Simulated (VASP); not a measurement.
# CaF2 (Fluorite): how cutoff and mesh change the relaxed cell, part 2 of 2

How far does the relaxed cell of CaF2 (Fluorite) depend on cutoff and k mesh? The starting structure is a measured crystal structure from the Crystallography Open Database.

VASP 6.6.1.

Results so far: reference 13.31 Å³ an atom; a 4×4×4 mesh 13.31 Å³ an atom.

**5. Relaxation with a cutoff of 680 eV**

Level of this step: PBEsol; plane waves and PAW (Ca_sv, F) (VASP).

Against step 2 the input has ENCUT = 680.

Contents of INCAR:

```
SYSTEM = CaF2
PREC = Accurate
ENCUT = 680
EDIFF = 1E-06
NELM = 100
ISMEAR = 0
SIGMA = 0.03
LREAL = .FALSE.
ALGO = Normal
GGA = PS
NBANDS = 18
LORBIT = 11
LWAVE = .FALSE.
LCHARG = .FALSE.
KPAR = 2
IBRION = 2
NSW = 50
ISIF = 3
EDIFFG = -0.01
```

Contents of POSCAR:

```
CaF2
1.0
    0.0000000000      2.7310000000      2.7310000000
    2.7310000000      0.0000000000      2.7310000000
    2.7310000000      2.7310000000      0.0000000000
Ca F
1 2
Direct
    0.0000000000      0.0000000000      0.0000000000
    0.7500000000      0.7500000000      0.7500000000
    0.2500000000      0.2500000000      0.2500000000
```

Contents of KPOINTS:

```
Automatic mesh
0
Gamma
8 8 8
0 0 0
```

The projector-augmented-wave data sets are Ca_sv and F (PBE family, release 64).

On the command line:

```sh
mpirun -np 2 vasp_std
```

Output:

```text
[... set-up lines as in an earlier step ...]
 entering main loop
       N       E                     dE             d eps       ncg     rms          rms(c)
DAV:   1     0.249196969354E+03    0.24920E+03   -0.16010E+04  1044   0.167E+03
DAV:   2    -0.636058922440E+01   -0.25556E+03   -0.24721E+03  1308   0.396E+02
DAV:   3    -0.185178399017E+02   -0.12157E+02   -0.12123E+02  1152   0.932E+01
DAV:   4    -0.189842710304E+02   -0.46643E+00   -0.46604E+00  1742   0.138E+01
[...]
DAV:  11    -0.179056784141E+02   -0.83289E-05   -0.46520E-05  1396   0.589E-02    0.690E-03
DAV:  12    -0.179056852578E+02   -0.68437E-05   -0.14194E-05  1148   0.254E-02    0.401E-03
DAV:  13    -0.179056850170E+02    0.24076E-06   -0.22762E-06  1222   0.116E-02
   1 F= -.17905685E+02 E0= -.17905685E+02  d E =-.179057E+02
[...]
N       E                     dE             d eps       ncg     rms          rms(c)
DAV:   1    -0.180126711305E+02   -0.10699E+00   -0.22724E+00  1204   0.143E+01    0.246E+00
DAV:   2    -0.179203051901E+02    0.92366E-01   -0.40900E-01  1104   0.497E+00    0.631E-01
DAV:   3    -0.179113313606E+02    0.89738E-02   -0.17619E-02  1510   0.155E+00    0.261E-01
DAV:   4    -0.179101022430E+02    0.12291E-02   -0.93208E-03  1608   0.716E-01    0.899E-02
[...]
DAV:   8    -0.179104145752E+02    0.28820E-06   -0.10012E-05  1246   0.308E-02    0.591E-03
DAV:   9    -0.179104156878E+02   -0.11126E-05   -0.63094E-06  1266   0.201E-02    0.822E-03
DAV:  10    -0.179104157364E+02   -0.48587E-07   -0.29239E-06  1036   0.129E-02
   2 F= -.17910416E+02 E0= -.17910416E+02  d E =-.473072E-02
 trial-energy change:   -0.004731  1 .order   -0.004555   -0.009335    0.000225
 step:   0.9787(harm=  0.9764)  dis= 0.00000  next Energy=   -17.910418 (dE=-0.473E-02)
 reached required accuracy - stopping structural energy minimisation
```

Wall time 74 s (2 MPI ranks of AMD EPYC 7R43, shared host); peak memory 0.38 GiB; 2.4 min of CPU time.

Parts of OUTCAR (step 5):

```text
  Total        0.0106120      0.0106120      0.0106120     -0.0000000     -0.0000000      0.0000000
  in kB        0.4263466      0.4263466      0.4263466     -0.0000000     -0.0000000      0.0000000
  external PRESSURE =       0.4263466 kB  Pullay stress =       0.0000000 kB

 POSITION                                       TOTAL-FORCE (eV/Angst)
 -----------------------------------------------------------------------------------
      5.42336      2.71168      2.71168         0.000000      0.000000      0.000000
      4.06752      4.06752      4.06752         0.000000      0.000000      0.000000
      1.35584      1.35584      1.35584        -0.000000     -0.000000     -0.000000
 -----------------------------------------------------------------------------------
    total drift:                                0.000000      0.000000      0.000000

  FREE ENERGIE OF THE ION-ELECTRON SYSTEM (eV)
  ---------------------------------------------------
  free  energy   TOTEN  =       -17.9104157364 eV

  energy  without entropy=      -17.9104157364  energy(sigma->0) =      -17.91041574

[... 2 parts as in an earlier step ...]

[... 2 further parts left out ...]
[key lines of the parts left out:]
E-fermi :  -0.7028
```

With a cutoff of 680 eV the cell ends at 13.293 Å³ an atom, -0.16 % from the reference.

**6. Relaxation with a 10×10×10 mesh**

Against step 2 the input has a 10×10×10 mesh.

Changes to INCAR since step 5:

```diff
@@ -2,3 +2,3 @@
 PREC = Accurate
-ENCUT = 680
+ENCUT = 520
 EDIFF = 1E-06
```

POSCAR is that of step 5.

Contents of KPOINTS:

```
Automatic mesh
0
Gamma
10 10 10
0 0 0
```

On the command line:

```sh
mpirun -np 2 vasp_std
```

Output:

```text
[... set-up lines as in an earlier step ...]
 entering main loop
       N       E                     dE             d eps       ncg     rms          rms(c)
DAV:   1     0.216027589888E+03    0.21603E+03   -0.13827E+04  1692   0.136E+03
DAV:   2    -0.838338855726E+01   -0.22441E+03   -0.21960E+03  2090   0.362E+02
DAV:   3    -0.186230608298E+02   -0.10240E+02   -0.10210E+02  1886   0.827E+01
DAV:   4    -0.189810989616E+02   -0.35804E+00   -0.35767E+00  2776   0.120E+01
[...]
DAV:  11    -0.178980313788E+02   -0.87030E-05   -0.42439E-05  2212   0.563E-02    0.668E-03
DAV:  12    -0.178980378681E+02   -0.64893E-05   -0.14060E-05  1880   0.258E-02    0.417E-03
DAV:  13    -0.178980376018E+02    0.26633E-06   -0.24709E-06  2004   0.120E-02
   1 F= -.17898038E+02 E0= -.17898038E+02  d E =-.178980E+02
[...]
N       E                     dE             d eps       ncg     rms          rms(c)
DAV:   1    -0.179891432081E+02   -0.91105E-01   -0.19345E+00  1944   0.131E+01    0.227E+00
DAV:   2    -0.179104896009E+02    0.78654E-01   -0.34790E-01  1810   0.456E+00    0.583E-01
DAV:   3    -0.179028129507E+02    0.76767E-02   -0.15016E-02  2462   0.141E+00    0.240E-01
DAV:   4    -0.179017554079E+02    0.10575E-02   -0.77553E-03  2652   0.654E-01    0.816E-02
DAV:   5    -0.179017761769E+02   -0.20769E-04   -0.10927E-04  1860   0.990E-02    0.792E-02
DAV:   6    -0.179020100421E+02   -0.23387E-03   -0.33166E-04  2922   0.987E-02    0.367E-02
DAV:   7    -0.179020221030E+02   -0.12061E-04   -0.37243E-05  2026   0.720E-02    0.134E-02
DAV:   8    -0.179020232376E+02   -0.11346E-05   -0.75045E-06  2456   0.266E-02    0.353E-03
DAV:   9    -0.179020236536E+02   -0.41609E-06   -0.17115E-06  1330   0.109E-02
   2 F= -.17902024E+02 E0= -.17902024E+02  d E =-.398605E-02
 trial-energy change:   -0.003986  1 .order   -0.004009   -0.007983   -0.000036
 step:   1.0046(harm=  1.0045)  dis= 0.00000  next Energy=   -17.902024 (dE=-0.399E-02)
 reached required accuracy - stopping structural energy minimisation
```

The job ended after 69 s (2 MPI ranks; peak memory 0.31 GiB).

From OUTCAR (step 6):

```text
  Total       -0.0018161     -0.0018161     -0.0018161      0.0000000      0.0000000     -0.0000000
  in kB       -0.0728460     -0.0728460     -0.0728460      0.0000000      0.0000000     -0.0000000
  external PRESSURE =      -0.0728460 kB  Pullay stress =       0.0000000 kB

 POSITION                                       TOTAL-FORCE (eV/Angst)
 -----------------------------------------------------------------------------------
      2.71314      2.71314     -0.00000         0.000000      0.000000      0.000000
      4.06970      4.06970      4.06970        -0.000000     -0.000000     -0.000000
      1.35657      1.35657      1.35657         0.000000      0.000000      0.000000
 -----------------------------------------------------------------------------------
    total drift:                                0.000000     -0.000000      0.000000

  FREE ENERGIE OF THE ION-ELECTRON SYSTEM (eV)
  ---------------------------------------------------
  free  energy   TOTEN  =       -17.9020236536 eV

  energy  without entropy=      -17.9020236536  energy(sigma->0) =      -17.90202365

[... 1 part as in an earlier step ...]

[... 3 further parts left out ...]
[key lines of the parts left out:]
E-fermi :  -0.8520
```

With a 10×10×10 mesh the cell ends at 13.314 Å³ an atom, +0.00 % from the reference.

**7. Comparison**

| run | ended | volume (Å³/atom) | change (%) | pressure left (GPa) | core minutes |
| --- | --- | --- | --- | --- | --- |
| reference | converged | 13.315 | - | 0.1 | 1.17 |
| a cutoff of 400 eV | finished, not usable | - | - | - | 3.07 |
| a 4×4×4 mesh | converged | 13.314 | -0.01 | 0.06 | 0.433 |
| a cutoff of 680 eV | converged | 13.293 | -0.16 | 0.04 | 2.47 |
| a 10×10×10 mesh | converged | 13.314 | 0.0 | -0.01 | 2.3 |

Core minutes are wall time times ranks, summed over the relaxations behind a row (those for a bulk modulus apart), on shared hosts.

**8. What came out**

```json
{
 "volume of the reference": "13.31 Å³/atom",
 "volume against the reference, a 4×4×4 mesh": "-0.01 %",
 "volume against the reference, a cutoff of 680 eV": "-0.16 %",
 "volume against the reference, a 10×10×10 mesh": "+0.00 %"
}
```

In words: The volume moves most with a cutoff of 680 eV: -0.16 % against the reference (520 eV, 8×8×8 mesh). On finer settings it changes by -0.16 % with a cutoff of 680 eV and +0.00 % with a 10×10×10 mesh. The relaxations stop with up to 0.10 GPa left, which at a bulk modulus of 50 GPa, to name a scale, is 0.20 % of the volume. No result to use came from a cutoff of 400 eV. Further runs on this material are not shown.

[Lines on the potential files, build, host, timing and source positions are cut from VASP's logs without a mark.]

[Logs are printed without paths, hosts, clocks, repeated set-up lines and the standing remarks that a program may print on its own settings, such as how far it seeks lower states.]

[Hosts, paths, dates, database ids (printed as entryN), source tags and the programs' standing remarks are cut or masked in the printed files.]
